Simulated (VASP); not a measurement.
# YbSn (P4/mmm) in VASP: further runs, part 2 of 3

VASP 6.6.1.

## 3. Single point, PBEsol

This run uses another cell than the first one, of 26.58 Å³/atom.

Contents of INCAR:

```
SYSTEM = YbSn
PREC = Accurate
ENCUT = 520
EDIFF = 1E-7
ISMEAR = -1
SIGMA = 0.1
LREAL = .FALSE.
LASPH = .TRUE.
NELM = 80
ALGO = Normal
ISIF = 2
LWAVE = .FALSE.
LCHARG = .FALSE.
GGA = PS
NBANDS = 26
```

Contents of KPOINTS:

```
Automatic mesh
0
G
  9 9 7
  0 0 0
```

Contents of POSCAR:

```
YbSn
1.0
    3.4660402164      0.0000000000      0.0000000000
    0.0000000000      3.4660402164      0.0000000000
    0.0000000000      0.0000000000      4.4245352729
Yb Sn
1 1
Direct
    0.5000000000      0.5000000000      0.5000000000
    0.0000000000      0.0000000000      0.0000000000
```

Potentials or basis: VASP PAW PBE potentials, release 64 (Yb, Sn_d).

Run with:

```
$ cat potpaw_PBE.64/Yb/POTCAR potpaw_PBE.64/Sn_d/POTCAR > POTCAR
$ mpirun -np 1 vasp_std > vasp.out
```

OUTCAR:

```text
SYSTEM = YbSn
   PREC = Accurate
   ENCUT = 520
   EDIFF = 1E-7
   ISMEAR = -1
   LREAL = .FALSE.
   LASPH = .TRUE.
   NELM = 80
   ISIF = 2
   GGA = PS

 ion  position               nearest neighbor table
   1  0.500  0.500  0.500-   2 3.30   2 3.30   2 3.30   2 3.30   2 3.30   2 3.30   2 3.30   2 3.30

   2  0.000  0.000  0.000-   1 3.30   1 3.30   1 3.30   1 3.30   1 3.30   1 3.30   1 3.30   1 3.30

  LATTYP: Found a simple tetragonal cell.
 ALAT       =     3.4660402164
 C/A-ratio  =     1.2765389311

  Lattice vectors:

 A1 = (   3.4660402164,   0.0000000000,   0.0000000000)
 A2 = (   0.0000000000,   3.4660402164,   0.0000000000)
 A3 = (   0.0000000000,   0.0000000000,   4.4245352729)

Analysis of symmetry for initial positions (statically):
=====================================================================
 Subroutine PRICEL returns:
 Original cell was already a primitive cell.

 Routine SETGRP: Setting up the symmetry group for a
 simple tetragonal supercell.

 Subroutine GETGRP returns: Found 16 space group operations
 (whereof 16 operations were pure point group operations)
 out of a pool of 16 trial point group operations.

The static configuration has the point symmetry D_4h.

Analysis of symmetry for dynamics (positions and initial velocities):
=====================================================================
 Subroutine PRICEL returns:
 Original cell was already a primitive cell.

 Routine SETGRP: Setting up the symmetry group for a
 simple tetragonal supercell.

 Subroutine GETGRP returns: Found 16 space group operations
 (whereof 16 operations were pure point group operations)
 out of a pool of 16 trial point group operations.

The dynamic configuration has the point symmetry D_4h.

 Subroutine INISYM returns: Found 16 space group operations
 (whereof 16 operations are pure point group operations),
 and found     1 'primitive' translations

[... 108 lines left out ...]
   EFERMI =   0.00;   METHOD = LEGACY
   ISMEAR =    -1;   SIGMA  =   0.10  broadening in eV -4-tet -1-fermi 0-gaus
   EFERMI_NEDOS =   21; number of points for ismear=-14 and -15
   IALGO  =     38    algorithm
   IMIX   =      4    mixing-type and parameters
     AMIX     =   0.40;   BMIX     =  1.00
     AMIX_MAG =   1.60;   BMIX_MAG =  1.00
  volume/ion in A,a.u.               =      26.58       179.35
  Fermi-wavevector in a.u.,A,eV,Ry     =   1.463831  2.766240 29.154599  2.142803
  Thomas-Fermi vector in A             =   2.579880
   LORBIT       =      0    0 simple, 1 ext, 2 COOP (PROOUT), +10 PAW based schemes
   GGA     = PS    functional components
   LHFCALC =     F    Hartree Fock is set to
   AEXX    =    0.0000 exact exchange contribution
   IVDW    =     0    specifies the selected vdW correction
   LEPSILON=     F    determine dielectric tensor
   LRPA    =     F    only Hartree local field effects (RPA)
 non-spin polarized calculation
  energy-cutoff  :      520.00
  volume of cell :       53.15
 maximum number of plane-waves:      1453
 NGX is ok and might be reduce to    28
   NGX = 13   NGY = 13   NGZ = 17

 number of electron      37.9999981 magnetization

 Free energy of the ion-electron system (eV)
  ---------------------------------------------------
  ext. energy  EPLUGINS =         0.00000000
  ---------------------------------------------------
  free energy    TOTEN  =        -9.59052917 eV

  energy without entropy =       -9.50071311  energy(sigma->0) =       -9.54562114

 E-fermi :   5.3058     XC(G=0): -10.7898

 val. band max:        5.2830144999   @ k =   0.0000   0.0000   0.0000
 cond. band min:       5.3160040795   @ k =   0.4444   0.3333   0.2857
 fundamental gap:      0.0329895796
 Fermi energy:         5.3058492798

 k-point     1 :       0.0000    0.0000    0.0000
  band No.  band energies     occupation
      1     -46.4039      2.00000
      2     -18.7202      2.00000
      3     -18.5863      2.00000
      4     -18.5863      2.00000
      5     -15.7349      2.00000
      6     -15.6267      2.00000
[... 685 lines left out ...]
     25      11.9580      0.00000
     26      12.9856      0.00000

 [... further k-points ...]

------------------------ aborting loop because EDIFF is reached ----------------------------------------

  FORCE on cell =-STRESS in cart. coord.  units (eV):
  Direction    XX          YY          ZZ          XY          YZ          ZX
  --------------------------------------------------------------------------------------
  -------------------------------------------------------------------------------------
  Total       -0.8018149     -0.8018149     -0.8217694      0.0000000     -0.0000000      0.0000000
  in kB      -24.1685083    -24.1685083    -24.7699835      0.0000000     -0.0000000      0.0000000
  external PRESSURE =     -24.3690000 kB  Pullay stress =       0.0000000 kB

 VOLUME and BASIS-vectors are now :
 -----------------------------------------------------------------------------
  energy-cutoff  :      520.00
  volume of cell :       53.15
      direct lattice vectors                 reciprocal lattice vectors
     3.466040216  0.000000000  0.000000000     0.288513675  0.000000000  0.000000000
     0.000000000  3.466040216  0.000000000     0.000000000  0.288513675  0.000000000
     0.000000000  0.000000000  4.424535273     0.000000000  0.000000000  0.226012437

 POSITION                                       TOTAL-FORCE (eV/Angst)
 -----------------------------------------------------------------------------------
      1.73302      1.73302      2.21227         0.000000      0.000000      0.000000
      0.00000      0.00000      0.00000         0.000000      0.000000      0.000000
 -----------------------------------------------------------------------------------
    total drift:                                0.000000      0.000000      0.000000

  FREE ENERGIE OF THE ION-ELECTRON SYSTEM (eV)
  ---------------------------------------------------
  free  energy   TOTEN  =        -9.5905291705 eV

  energy  without entropy=       -9.5007131109  energy(sigma->0) =       -9.54562114
```

Run time: 87 s. Hardware: 1 thread of Intel Xeon 6975P-C (Granite Rapids), shared host; peak memory 0.25 GiB.

Results:

* Free energy: -9.5905 eV
* Pressure: -2.4 GPa
* Band gap on the k mesh: zero (bands 19 and 20 overlap by 1.30 eV)

Caveat: the PAW data sets were made with another functional, which shifts forces and pressure a little; spin-orbit coupling is left out, which moves the levels of the heavy elements. Spin polarisation is off, so any magnetic state and its effect on volume and gap are missing.

## 4. Relaxation of cell and atoms, PBEsol, target pressure -2 GPa, at which the enthalpy is minimised

This run uses another cell than the first one, of 27.06 Å³/atom.

Contents of INCAR:

```
SYSTEM = YbSn
PREC = Accurate
ENCUT = 600
EDIFF = 1E-6
ISMEAR = -1
SIGMA = 0.1
LREAL = .FALSE.
LASPH = .TRUE.
NELM = 60
ALGO = Normal
ISIF = 3
LWAVE = .FALSE.
LCHARG = .FALSE.
GGA = PS
IBRION = 2
NSW = 50
EDIFFG = -0.02
PSTRESS = -20.0
```

KPOINTS is that of step 3.

Contents of POSCAR:

```
YbSn
1.0
    3.5072500000      0.0000000000      0.0000000000
    0.0000000000      3.5072500000      0.0000000000
    0.0000000000      0.0000000000      4.4000000000
Yb Sn
1 1
Direct
    0.5000000000      0.5000000000      0.5000000000
    0.0000000000      0.0000000000      0.0000000000
```

Potentials or basis: VASP PAW PBE potentials, release 64 (Yb, Sn_d).

Run with:

```
$ cat potpaw_PBE.64/Yb/POTCAR potpaw_PBE.64/Sn_d/POTCAR > POTCAR
$ mpirun -np 1 vasp_std > vasp.out
```

OUTCAR:

```text
SYSTEM = YbSn
   PREC = Accurate
   ENCUT = 600
   EDIFF = 1E-6
   ISMEAR = -1
   LREAL = .FALSE.
   LASPH = .TRUE.
   NELM = 60
   ISIF = 3
   GGA = PS
   IBRION = 2
   NSW = 50
   EDIFFG = -0.02
   PSTRESS = -20.0

 ion  position               nearest neighbor table
   1  0.500  0.500  0.500-   2 3.32   2 3.32   2 3.32   2 3.32   2 3.32   2 3.32   2 3.32   2 3.32

   2  0.000  0.000  0.000-   1 3.32   1 3.32   1 3.32   1 3.32   1 3.32   1 3.32   1 3.32   1 3.32

  LATTYP: Found a simple tetragonal cell.
 ALAT       =     3.5072500000
 C/A-ratio  =     1.2545441585

  Lattice vectors:

 A1 = (   3.5072500000,   0.0000000000,   0.0000000000)
 A2 = (   0.0000000000,   3.5072500000,   0.0000000000)
 A3 = (   0.0000000000,   0.0000000000,   4.4000000000)

Analysis of symmetry for initial positions (statically):
=====================================================================
 Subroutine PRICEL returns:
 Original cell was already a primitive cell.

 Routine SETGRP: Setting up the symmetry group for a
 simple tetragonal supercell.

 Subroutine GETGRP returns: Found 16 space group operations
 (whereof 16 operations were pure point group operations)
 out of a pool of 16 trial point group operations.

The static configuration has the point symmetry D_4h.

Analysis of symmetry for dynamics (positions and initial velocities):
=====================================================================
 Subroutine PRICEL returns:
 Original cell was already a primitive cell.

 Routine SETGRP: Setting up the symmetry group for a
 simple tetragonal supercell.

 Subroutine GETGRP returns: Found 16 space group operations
 (whereof 16 operations were pure point group operations)
 out of a pool of 16 trial point group operations.

The dynamic configuration has the point symmetry D_4h.

 Subroutine INISYM returns: Found 16 space group operations
 (whereof 16 operations are pure point group operations),
 and found     1 'primitive' translations

----------------------------------------------------------------------------------------

                                     Primitive cell

  volume of cell :      54.1235

  direct lattice vectors                    reciprocal lattice vectors
     3.507250000  0.000000000  0.000000000     0.285123672  0.000000000  0.000000000
     0.000000000  3.507250000  0.000000000     0.000000000  0.285123672  0.000000000
     0.000000000  0.000000000  4.400000000     0.000000000  0.000000000  0.227272727

  length of vectors
     3.507250000  3.507250000  4.400000000     0.285123672  0.285123672  0.227272727

  position of ions in fractional coordinates (direct lattice)
     0.500000000  0.500000000  0.500000000
     0.000000000  0.000000000  0.000000000

  ion indices of the primitive-cell ions
   primitive index   ion index
                 1           1
                 2           2

----------------------------------------------------------------------------------------
[... 53 lines left out ...]
   number of dos      NEDOS =    301   number of ions     NIONS =      2
   total plane-waves  NPLWV =  28224
   dimension x,y,z NGX =    28 NGY =   28 NGZ =   36
   dimension x,y,z NGXF=    56 NGYF=   56 NGZF=   72
   ions per type =               1   1
   NGX,Y,Z   is equivalent  to a cutoff of  13.27, 13.27, 13.60 a.u.
   NGXF,Y,Z  is equivalent  to a cutoff of  26.54, 26.54, 27.20 a.u.
 SYSTEM =  YbSn
   PREC   = accura    normal or accurate (medium, high low for compatibility)
   ISTART =      0    job   : 0-new  1-cont  2-samecut
   ICHARG =      2    charge: 1-file 2-atom 10-const
   ISPIN  =      1    spin polarized calculation?
   LNONCOLLINEAR =      F non collinear calculations
   LSORBIT =      F    spin-orbit coupling
   LASPH  =      T    aspherical Exc in radial PAW
   ENCUT  =  600.0 eV  44.10 Ry    6.64 a.u.   7.00  7.00  8.79*2*pi/ulx,y,z
   NELM   =     60;   NELMIN=  2; NELMDL= -5     # of ELM steps
   EDIFF  = 0.1E-05   stopping-criterion for ELM
   LREAL  =      F    real-space projection
   EDIFFG = -.2E-01   stopping-criterion for IOM
   NSW    =     50    number of steps for IOM
   IBRION =      2    ionic relax: 0-MD 1-quasi-New 2-CG
   NFREE  =      1    steps in history (QN), initial steepest desc. (CG)
   ISIF   =      3    stress and relaxation
   ISYM   =      2    0-nonsym 1-usesym 2-fastsym
   POTIM  = 0.5000    time-step for ionic-motion
   TEBEG  =    0.0;   TEEND  =   0.0 temperature during run
   PSTRESS=  -20.0 pullay stress
   NELECT =      38.0000    total number of electrons
   NUPDOWN=      -1.0000    fix difference up-down
   EMIN   =  10.00;   EMAX   =-10.00  energy-range for DOS
   EFERMI =   0.00;   METHOD = LEGACY
   ISMEAR =    -1;   SIGMA  =   0.10  broadening in eV -4-tet -1-fermi 0-gaus
   EFERMI_NEDOS =   21; number of points for ismear=-14 and -15
   IALGO  =     38    algorithm
   IMIX   =      4    mixing-type and parameters
     AMIX     =   0.40;   BMIX     =  1.00
     AMIX_MAG =   1.60;   BMIX_MAG =  1.00
  volume/ion in A,a.u.               =      27.06       182.62
  Fermi-wavevector in a.u.,A,eV,Ry     =   1.455037  2.749621 28.805332  2.117132
  Thomas-Fermi vector in A             =   2.572118
   LORBIT       =      0    0 simple, 1 ext, 2 COOP (PROOUT), +10 PAW based schemes
   GGA     = PS    functional components
   LHFCALC =     F    Hartree Fock is set to
   AEXX    =    0.0000 exact exchange contribution
   IVDW    =     0    specifies the selected vdW correction
   LEPSILON=     F    determine dielectric tensor
   LRPA    =     F    only Hartree local field effects (RPA)
 conjugate gradient relaxation of ions
 non-spin polarized calculation
  energy-cutoff  :      600.00
  volume of cell :       54.12
 maximum number of plane-waves:      1824
   NGX = 15   NGY = 15   NGZ = 17

--------------------------------------- Ionic step        1  -------------------------------------------

 number of electron      38.0000001 magnetization

 Free energy of the ion-electron system (eV)
  ---------------------------------------------------
  ext. energy  EPLUGINS =         0.00000000
  ---------------------------------------------------
  free energy    TOTEN  =        -9.57560323 eV

  energy without entropy =       -9.48337542  energy(sigma->0) =       -9.52948933

------------------------ aborting loop because EDIFF is reached ----------------------------------------

  FORCE on cell =-STRESS in cart. coord.  units (eV):
  Direction    XX          YY          ZZ          XY          YZ          ZX
  --------------------------------------------------------------------------------------
  -------------------------------------------------------------------------------------
  Total       -1.1156008     -1.1156008     -0.9181739      0.0000000      0.0000000      0.0000000
  in kB      -33.0242741    -33.0242741    -27.1799961      0.0000000      0.0000000      0.0000000
  external PRESSURE =     -11.0761815 kB  Pullay stress =     -20.0000000 kB
[... 97 lines left out ...]
  energy  without entropy=       -9.4997919795  energy(sigma->0) =       -9.54507283

  enthalpy is  TOTEN    =       -10.2540337854 eV   P V=       -0.6636801075

[... ionic steps 4 to 41 ...]

--------------------------------------- Ionic step       42  -------------------------------------------

 number of electron      37.9999986 magnetization

------------------------ aborting loop because EDIFF is reached ----------------------------------------
[... 71 lines left out ...]
--------------------------------------- Ionic step       44  -------------------------------------------

 number of electron      37.9999981 magnetization

 Free energy of the ion-electron system (eV)
  ---------------------------------------------------
  ext. energy  EPLUGINS =         0.00000000
  ---------------------------------------------------
  free energy    TOTEN  =        -9.59083797 eV

  energy without entropy =       -9.50083108  energy(sigma->0) =       -9.54583452

 E-fermi :   5.2996     XC(G=0): -10.7858

 val. band max:        5.2755152573   @ k =   0.0000   0.0000   0.0000
 cond. band min:       5.3087114679   @ k =   0.4444   0.3333   0.2857
 fundamental gap:      0.0331962106
 Fermi energy:         5.2996240910

 k-point     1 :       0.0000    0.0000    0.0000
  band No.  band energies     occupation
      1     -46.4097      2.00000
      2     -18.7264      2.00000
      3     -18.5925      2.00000
      4     -18.5925      2.00000
      5     -15.7409      2.00000
      6     -15.6331      2.00000
[... 613 lines left out ...]
     22       9.0649      0.00000
     23       9.7855      0.00000

 [... further k-points ...]

------------------------ aborting loop because EDIFF is reached ----------------------------------------

  FORCE on cell =-STRESS in cart. coord.  units (eV):
  Direction    XX          YY          ZZ          XY          YZ          ZX
  --------------------------------------------------------------------------------------
  -------------------------------------------------------------------------------------
  Total       -0.6536510     -0.6536510     -0.6932775      0.0000000     -0.0000000      0.0000000
  in kB      -19.6867645    -19.6867645    -20.8802404      0.0000000     -0.0000000      0.0000000
  external PRESSURE =      -0.0845898 kB  Pullay stress =     -20.0000000 kB
[... 21 lines left out ...]
  energy  without entropy=       -9.5008310826  energy(sigma->0) =       -9.54583452

  enthalpy is  TOTEN    =       -10.2548892279 eV   P V=       -0.6640512617

 reached required accuracy - stopping structural energy minimisation
```

CONTCAR:

```text
YbSn
   1.00000000000000
     3.4668047296760647   -0.0000000000000000   -0.0000000000000000
     0.0000000000000000    3.4668047296760647   -0.0000000000000000
    -0.0000000000000000    0.0000000000000000    4.4261225268078350
  Yb              Sn
     1     1
Direct
     0.5000000000000000    0.5000000000000000    0.5000000000000000
     0.0000000000000000    1.0000000000000000    0.0000000000000000

  0.00000000E+00  0.00000000E+00  0.00000000E+00
  0.00000000E+00  0.00000000E+00  0.00000000E+00
```

Wall time 22 min (1 thread of Intel Xeon 6975P-C (Granite Rapids), shared host); peak memory 0.28 GiB.

What came out:

- Free energy: -9.5908 eV
- Relaxed volume: 26.60 Å³/atom
- Relaxed cell: a = 3.467 Å, b = 3.467 Å, c = 4.426 Å, α = 90.00°, β = 90.00°, γ = 90.00°
- Space group after relaxing (to 0.1 Å): P4/mmm (No. 123)
- Energy change on relaxing (the run minimises the enthalpy): -7.6 meV/atom
- Ionic steps: 44
- Pressure after relaxing: -2.0 GPa
- Band gap on the k mesh: zero (bands 19 and 20 overlap by 1.30 eV)

Step by step:
| step | energy change (eV) | largest force (eV/Å) | pressure (GPa) | volume (Å³) |
| --- | --- | --- | --- | --- |
| 1 | 0.0000 | 0.0000 | -3.11 | 54.12 |
| 3 | -0.0148 | 0.0000 | -1.68 | 53.17 |
| 5 | -0.0118 | 0.0000 | -1.61 | 53.38 |
| 7 | -0.0100 | 0.0000 | -0.98 | 53.51 |
| 9 | -0.0089 | 0.0000 | -2.12 | 53.58 |
| 11 | -0.0097 | 0.0000 | -2.50 | 53.53 |
| 13 | -0.0154 | 0.0000 | -1.58 | 53.15 |
| 15 | -0.0140 | 0.0000 | -1.37 | 53.24 |
| 17 | -0.0115 | 0.0000 | -1.91 | 53.43 |
| 19 | -0.0095 | 0.0000 | -2.00 | 53.58 |
| 21 | -0.0094 | 0.0000 | -2.63 | 53.59 |
| 23 | -0.0119 | 0.0000 | -2.15 | 53.41 |
| 25 | -0.0123 | 0.0000 | -1.39 | 53.39 |
| 27 | -0.0143 | 0.0000 | -2.03 | 53.24 |
| 29 | -0.0144 | 0.0000 | -2.47 | 53.24 |
| 31 | -0.0149 | 0.0000 | -2.13 | 53.20 |
| 33 | -0.0149 | 0.0000 | -2.71 | 53.20 |
| 35 | -0.0149 | 0.0000 | -2.24 | 53.20 |
| 37 | -0.0153 | 0.0000 | -2.69 | 53.17 |
| 39 | -0.0153 | 0.0000 | -2.30 | 53.17 |
| 41 | -0.0153 | 0.0000 | -1.82 | 53.17 |
| 43 | -0.0154 | 0.0000 | -1.87 | 53.18 |
| 44 | -0.0152 | 0.0000 | -2.01 | 53.20 |

Final structure:
```xyz
2
Lattice="3.4668 0.0000 0.0000 0.0000 3.4668 0.0000 0.0000 0.0000 4.4261" Properties=species:S:1:pos:R:3 pbc="T T T"
Yb    1.7334    1.7334    2.2131
Sn    0.0000    3.4668    0.0000
```

Caveat: the cell is relaxed towards a set pressure, so the run minimises the enthalpy, not the energy; the PAW data sets were made with another functional, which shifts forces and pressure a little; spin-orbit coupling is left out, which moves the levels of the heavy elements.

[end of part 2 of 3]

The gap in the log of VASP goes by the Fermi energy; the results here count the filled bands.